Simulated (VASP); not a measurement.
Wanted: the native input for a VASP 6.6.1 run.

```
Task                   : single point
Functional             : PBE
Potentials or basis    : VASP PAW PBE potentials, release 64 (Al, In_d, Sb)
Cutoff                 : 520 eV
k mesh                 : 3 × 3 × 3
Occupations            : gaussian, width 0.02 eV
Spin                   : no spin polarisation
Dipole correction      : no
Further INCAR settings : LREAL = Auto; ALGO = Fast; EDIFF = 1e-06; NBANDS = 126
```

The structure of AlInSb2 lies in POSCAR:

```
AlInSb2
1.0
    0.0000000000     -9.0766373443     -6.4307108720
    9.0766373443      0.0000000000      6.4307108720
   -9.0766373443      0.0000000000      6.4307108720
Al In Sb
8 8 16
Direct
    0.5000000000      0.0000000000      0.5000000000
    1.0000000000      0.2500000000      0.7500000000
    0.5000000000      0.2500000000      0.2500000000
    0.5000000000      0.7500000000      0.7500000000
    1.0000000000      0.0000000000      0.0000000000
    1.0000000000      0.5000000000      0.5000000000
    0.5000000000      0.5000000000      0.0000000000
    1.0000000000      0.7500000000      0.2500000000
    0.2500000000      0.2500000000      0.5000000000
    0.7500000000      0.5000000000      0.7500000000
    0.2500000000      0.5000000000      0.2500000000
    0.2500000000      0.0000000000      0.7500000000
    0.7500000000      0.2500000000      0.0000000000
    0.7500000000      0.7500000000      0.5000000000
    0.2500000000      0.7500000000      0.0000000000
    0.7500000000      0.0000000000      0.2500000000
    0.2500000000      0.2411932669      0.2411932669
    0.7500000000      0.4911932669      0.4911932669
    0.2500000000      0.4911932669      0.9911932669
    0.2500000000      0.9911932669      0.4911932669
    0.7500000000      0.2411932669      0.7411932669
    0.7500000000      0.7411932669      0.2411932669
    0.2500000000      0.7411932669      0.7411932669
    0.7500000000      0.9911932669      0.9911932669
    0.5000000000      0.5088067331      0.7588067331
    1.0000000000      0.7588067331      0.0088067331
    0.5000000000      0.7588067331      0.5088067331
    0.5000000000      0.2588067331      0.0088067331
    1.0000000000      0.5088067331      0.2588067331
    1.0000000000      0.0088067331      0.7588067331
    0.5000000000      0.0088067331      0.2588067331
    1.0000000000      0.2588067331      0.5088067331
```

The cell comes from a database or a generator and needn't be the stable form of this composition.


The input as run:

INCAR

```
PREC = Accurate
ENCUT = 520
EDIFF = 1E-6
ISMEAR = 0
SIGMA = 0.02
LREAL = Auto
LASPH = T
NELM = 100
ALGO = Fast
ISIF = 2
LWAVE = F
LCHARG = F
GGA = PE
NBANDS = 126
```

KPOINTS

```
regular mesh
0
Gamma
  3 3 3
```

Potentials or basis: VASP PAW PBE potentials, release 64 (Al, In_d, Sb).

Run with:

```sh
$ cat potpaw_PBE.64/Al/POTCAR potpaw_PBE.64/In_d/POTCAR potpaw_PBE.64/Sb/POTCAR > POTCAR
$ mpirun -np 1 vasp_std > vasp.out
```

It gave:

```json
{
  "Pressure": "0.0 GPa",
  "Largest force": "0.012 eV/Å",
  "Band gap on the k mesh": "0.27 eV"
}
```

Caveat: spin-orbit coupling is left out, which moves the levels of the heavy elements.

Wall time 26 min on 1 thread of Intel(R) Xeon(R) Platinum 8488C (Sapphire Rapids) (shared host), peak memory 1.4 GiB.
